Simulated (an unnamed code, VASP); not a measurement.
**Ag3O in two plane-wave programs**

Wanted: the spread between two codes on one cell, functional and k mesh. The cell is taken from a series of runs on this material, whose earlier steps may have relaxed, scaled, displaced or heated it; both programs get it as it stands.

Main program and level: unnamed code; plane waves, with VASP 6.6.1 beside it; PBE with D3(BJ).

## Step 1: The structure

The structure is trigonal, space group P-31m (No. 162). The conventional cell has a = 5.318 Å, b = 5.318 Å, c = 4.951 Å, α = 90.00°, β = 90.00°, γ = 120.00°. Ag has 2 O at 2.29 Å nearest. Nearest to O lie 6 Ag at 2.29 Å. Farther neighbours and most contacts between anions are not listed.

Coordinates:

```cif
data_structure
_symmetry_space_group_name_H-M 'P 1'
_symmetry_Int_Tables_number 1
_cell_length_a 5.3180
_cell_length_b 5.3180
_cell_length_c 4.9510
_cell_angle_alpha 90.000
_cell_angle_beta 90.000
_cell_angle_gamma 120.000
_cell_volume 121.26
loop_
_atom_site_label
_atom_site_type_symbol
_atom_site_fract_x
_atom_site_fract_y
_atom_site_fract_z
_atom_site_occupancy
Ag1 Ag 0.31085 0.00000 0.22280 1
Ag2 Ag 0.00000 0.31085 0.22280 1
Ag3 Ag 0.68915 0.68915 0.22280 1
Ag4 Ag 0.00000 0.68915 0.77720 1
Ag5 Ag 0.68915 0.00000 0.77720 1
Ag6 Ag 0.31085 0.31085 0.77720 1
O7 O 0.33333 0.66667 0.50000 1
O8 O 0.66667 0.33333 0.50000 1
```

## Step 2: unnamed code: relaxation of cell and atoms, PBE with D3(BJ)

The unnamed code runs on its default PAW (the set named soft_2) files.

The relaxed volume is the usual yardstick between codes: in a stiff, nearly cubic crystal its relative difference is about their pressure difference at one cell divided by the bulk modulus.

input.yaml reads:

```yaml
crystal:
  lattice:
    - [5.318, 0.0, 0.0]
    - [-2.659, 4.6055230973, 0.0]
    - [0.0, 0.0, 4.951]
  atoms:
    - { symbol: Ag, position: [0.31085, 0.0, 0.2228] }
    - { symbol: Ag, position: [0.0, 0.31085, 0.2228] }
    - { symbol: Ag, position: [0.68915, 0.68915, 0.2228] }
    - { symbol: Ag, position: [0.0, 0.68915, 0.7772] }
    - { symbol: Ag, position: [0.68915, 0.0, 0.7772] }
    - { symbol: Ag, position: [0.31085, 0.31085, 0.7772] }
    - { symbol: O, position: [0.3333333333, 0.6666666667, 0.5] }
    - { symbol: O, position: [0.6666666667, 0.3333333333, 0.5] }
kpoints:
  mp_grid: { grid: [6, 6, 6] }
hamiltonian:
  xc: pbe
  dispersion: d3bj
scf:
  occupations: { method: gaussian, width: 0.1 }
output:
  forces: true
  stress: true
  eigenvalues: true
relax:
  adjacent_minimum: "off"
  f_tol: 0.005
  max_steps: 60
  cell: { stress_tol: 0.03 }
```

Command:

```bash
$ dft run input.yaml --threads 4 --pin off --max-ram 16384MiB --backend cpu --events-out ev --progress --plain --runs-dir out
```

Numbers of over 12 decimals in the logs are rounded to 6 here.

Log:

```text
Engine: dft, x86_64-unknown-linux-gnu
Pseudopotentials: kind: paw
Pseudopotential: Ag, paw, valence charge 19, recommended cutoff 420 eV (normal), Ag.paw
Pseudopotential: O, paw, valence charge 6, recommended cutoff 420 eV (normal), O.paw
Functional definition: PBE
  parameter kappa = 0.804
  parameter beta = 0.066725
  exchange = pbe_x(kappa = kappa, mu = beta*pi^2/3)
  correlation = pbe_c(beta = beta)
Crystal: 8 atoms, lattice volume = 121.261 Å³
Basis set: ecut = 420 eV, 2375 PW (Γ), exchange–correlation on 72×72×72 points (8 copies of the dense FFT grid, shifted against one another)
Bands: 76, of which v1, the nominal top of the filled ones, is band 63 counted from 1 (62 counted from 0)
Symmetry: 12 space group operations
Space group: P-31m (ITA 162), of the structure as read, at distance tolerance 4.9e-5 Å
k-points: 34 of 216
Non-local potential: Ag, projectors of the file, l = 0: 3, l = 1: 2, l = 2: 2, l = 3: 1
Non-local potential: O, projectors of the file, l = 0: 2, l = 1: 2, l = 2: 1
PAW form: soft (Blöchl's): semilocal exchange-correlation on the pseudo side does not see the compensation charge
PAW one-centre angular grid: Ag, 590 points (default); XC on 64 Gauss nodes
PAW one-centre angular grid: O, 110 points (default); XC on 64 Gauss nodes
Initial density: superposition of atomic densities (neutral atoms: chi_scale 0, normalization atom), corrected by the library's trained network
Initial wavefunctions: pseudopotential atomic-orbital guess
Functional: x = pbe(κ = 0.804, μ = 0.219515), c = pbe(β = 0.066725)
SCF iter   1: F=—  HF=-46677.030304 eV  |F-HF|=—  |Δ(HF+E_count)|=         —  Δρ=4.12e-3  dr2=4.38e-2  ethr=1.77e-3  ⟨swp⟩=5.1  Hψ=7977  notcnv=0  defer=99
preconditioner: auto → Kerker (q_TF=auto, 2.746 Å⁻¹)  [metal: Δε(μ)=0.075 eV  Ē_g=10.805 eV  σ=0.100 eV  W_gap=0.40  n_scr=46 (ndim 8)  ℏωp=29.8 eV  f_vac=0.000  D(μ)=1.90/eV (n_scr^D=8)]
SCF iter   2: F=—  HF=-46677.028357 eV  |F-HF|=—  |Δ(HF+E_count)|=   1.95e-3  Δρ=2.48e-3  dr2=2.10e-2  ethr=3.47e-5  ⟨swp⟩=1.2  Hψ=3006  notcnv=0  defer=109
SCF iter   3: F=—  HF=-46677.024322 eV  |F-HF|=—  |Δ(HF+E_count)|=   4.04e-3  Δρ=6.92e-4  dr2=7.23e-4  ethr=1.67e-5  ⟨swp⟩=2.1  Hψ=3498  notcnv=0  defer=109
SCF iter   4: F=—  HF=-46677.024180 eV  |F-HF|=—  |Δ(HF+E_count)|=   1.42e-4  Δρ=2.48e-4  dr2=1.47e-4  ethr=5.74e-7  ⟨swp⟩=2.0  Hψ=3685  notcnv=0  defer=109
SCF iter   5: F=—  HF=-46677.024160 eV  |F-HF|=—  |Δ(HF+E_count)|=   1.95e-5  Δρ=9.77e-5  dr2=1.39e-5  ethr=1.17e-7  ⟨swp⟩=2.3  Hψ=3508  notcnv=0  defer=109
SCF iter   6: F=—  HF=-46677.024150 eV  |F-HF|=—  |Δ(HF+E_count)|=   9.90e-6  Δρ=3.30e-5  dr2=1.27e-6  ethr=1.10e-8  ⟨swp⟩=2.0  Hψ=3615  notcnv=0  defer=109
SCF iter   7: F=—  HF=-46677.024151 eV  |F-HF|=—  |Δ(HF+E_count)|=   1.42e-7  Δρ=1.02e-5  dr2=1.41e-7  ethr=1.01e-9  ⟨swp⟩=2.0  Hψ=3616  notcnv=0  defer=109
SCF iter   8: F=-46677.024151 eV  HF=-46677.024151 eV  |F-HF|=7.28e-10  |Δ(HF+E_count)|=   1.53e-8  Δρ=2.27e-6  dr2=8.51e-9  ethr=7.94e-11  ⟨swp⟩=9.1  Hψ=10474  notcnv=0
SCF 1 converged in 8 iterations: F = -46677.024151 eV  dr2 = 8.51e-9
  greatest PAW one-centre occupation: 1.000 electrons in one spin orbital (limit 2), on the Ag atom at site 5 (counted from 0), in its partial waves of l = 0
relax step   1: F+E_penalty+E_count = -46677.02415053 eV  Δ(F+E_penalty+E_count) = +0.000e0 eV  max|allowed force component| = 1.459e-1 eV/Å  Δτ_max = 0.0000 Å  P = -0.096 GPa  Ω = 121.261 Å³  (8 SCF iters, dr2 threshold 1.00e-7 eV, accepted)
[...]
relax step   5: F+E_penalty+E_count = -46677.03422932 eV  Δ(F+E_penalty+E_count) = -5.592e-5 eV  max|allowed force component| = 2.646e-4 eV/Å  Δτ_max = 0.0003 Å  P = -0.001 GPa  Ω = 120.858 Å³  energy of the carried Pulay correction = +6.439e-4 eV  (6 SCF iters, dr2 threshold 2.65e-9 eV, accepted)
[...]
relax step   6: F+E_penalty+E_count = -46677.03369637 eV  Δ(F+E_penalty+E_count) = +5.330e-4 eV  max|allowed force component| = 1.675e-4 eV/Å  Δτ_max = 0.0000 Å  P = -0.007 GPa  Ω = 120.858 Å³  stress off target by 1.91e-2 GPa  SCF on the basis re-selected at this cell (its energy is not comparable with the rows above)  (6 SCF iters)
basis re-selected at this cell: Δ(F+E_penalty+E_count) = +5.330e-4 eV, ΔP = -0.006 GPa vs the last step (what re-selecting the basis moved, of the pressure what is left beyond the Pulay correction that the steps carried, after the strain that the cell walked since its last selection, with what the two solves' SCF thresholds leave and, on support functions, any second-order correction that the steps lacked; it is no m [...]
SCF converged after 6 iterations
Free energy (F): -46677.033696 eV
Harris-Foulkes:  -46677.033696 eV  (|F-HF|=0.00e0)
Internal energy: -46677.023750 eV  (E = F + TS)
E sigma→0 (E₀):  -46677.028723 eV
Entropy (-TS):   -0.009946 eV (-1.243 meV/atom)
Fermi energy:    14.805771 eV
--- Per-component energies (eV) ---
  E_band       = -1520.074703
  E_kinetic    = 3510.470002
  E_local      = -14418.821777  (includes V_loc(G=0)·N_el)
  E_nonlocal   = 582.963310
  E_hartree    = 6470.889796
  E_xc         = -1253.510307
  E_vxc        = -1593.383631  (∫ρ·V_xc dr)
  E_paw        = -23730.156865  (= ΣΔE_a)
  E_vpaw       = -2543.088943  (= ΣTr[D̂ρ^β])
  E_aug_tail   = 0.006696  (compensation charges beyond the density's cutoff)
  E_ewald      = -17835.361314
  E_disp       = -3.503292  (pairwise vdW)
  E_smearing   = -0.009946  (= −TS)
  E_closure    = -0.000000  (closes the sum)
  Σ components = -46677.033696   (vs F -46677.033696, Δ=0.00e0)
--- Forces (eV/Å), atoms counted from 1 ---
  atom   1  Ag    -0.00012895     0.00000000    -0.00016750
  atom   2  Ag     0.00006448    -0.00011168    -0.00016750
  atom   3  Ag     0.00006448     0.00011168    -0.00016750
  atom   4  Ag    -0.00006448     0.00011168     0.00016750
  atom   5  Ag     0.00012895     0.00000000     0.00016750
  atom   6  Ag    -0.00006448    -0.00011168     0.00016750
  atom   7  O     -0.00000000    -0.00000000     0.00000000
  atom   8  O      0.00000000     0.00000000    -0.00000000
  max |Σ_I F_I| component: 9.24e-18 eV/Å
--- Stress (GPa, compression-positive) ---
       -0.019127       0.000000       0.000000
        0.000000      -0.019127      -0.000000
        0.000000      -0.000000       0.016314
  P = ⅓ Tr σ = -0.0073 GPa (-0.073 kbar)
--- Band table (eV; the first three rows and the last of 34) ---
  k-point 0: bands = [... 59 lower, 13.2424, 14.1105, 14.1105, 15.0007, 16.5841, 19.2381, 19.2381, 19.9041, ... 9 higher]
  k-point 1: bands = [... 59 lower, 13.2152, 14.0287, 14.0287, 14.8699, 16.3105, 19.1654, 19.2251, 19.2251, ... 9 higher]
  k-point 2: bands = [... 59 lower, 13.5349, 13.8226, 13.8226, 14.5921, 15.4260, 19.1527, 19.1527, 19.4647, ... 9 higher]
  k-point 33: bands = [... 59 lower, 13.3067, 13.8008, 13.8008, 14.3561, 14.8153, 14.8153, 18.0523, 20.5177, ... 9 higher]
--- Relaxed structure (5 steps of the walk, 5 accepted, 1 SCFs on fresh bases) ---
  F+E_penalty+E_count = -46677.03369637 eV   max|allowed force component| = 1.675e-4 eV/Å   (the final SCF, on the basis selected at the relaxed cell)
  cell:  # Å, volume = 120.8576 Å³
    - [5.276167, 0.0, 0]
    - [-2.638083, 4.569295, 0]
    - [0, 0, 5.013100]
  atoms:
    - { symbol: Ag, position: [0.312771, 0, 0.219159] }
    - { symbol: Ag, position: [5.551115123125783e-17, 0.312771, 0.219159] }
    - { symbol: Ag, position: [0.687229, 0.687229, 0.219159] }
    - { symbol: Ag, position: [0, 0.687229, 0.780841] }
    - { symbol: Ag, position: [0.687229, 0, 0.780841] }
    - { symbol: Ag, position: [0.312771, 0.312771, 0.780841] }
    - { symbol: O, position: [0.333333, 0.666667, 0.5] }
    - { symbol: O, position: [0.666667, 0.333333, 0.5] }
```

Wall time 20 s (4 threads of Intel Xeon Platinum 8375C at 2.90GHz (Ice Lake), shared host); peak memory 0.68 GiB.

Reading the cycles: dr2 is the Hartree energy of the density residual (eV), the measure of convergence; HF is the Harris–Foulkes estimate of the energy, which meets the free energy F at convergence.

[end of part 1 of 2]

[Lines on the potential files, build, host, timing and source positions are cut from VASP's logs without a mark.]

[Logs are printed without paths, hosts, clocks, repeated set-up lines and the standing remarks that a program may print on its own settings, such as how far it seeks lower states.]

[Hosts, paths, dates, database ids (printed as entryN), source tags and the programs' standing remarks are cut or masked in the printed files.]

[VASP runs that did not converge can be left out without a line of their own.]
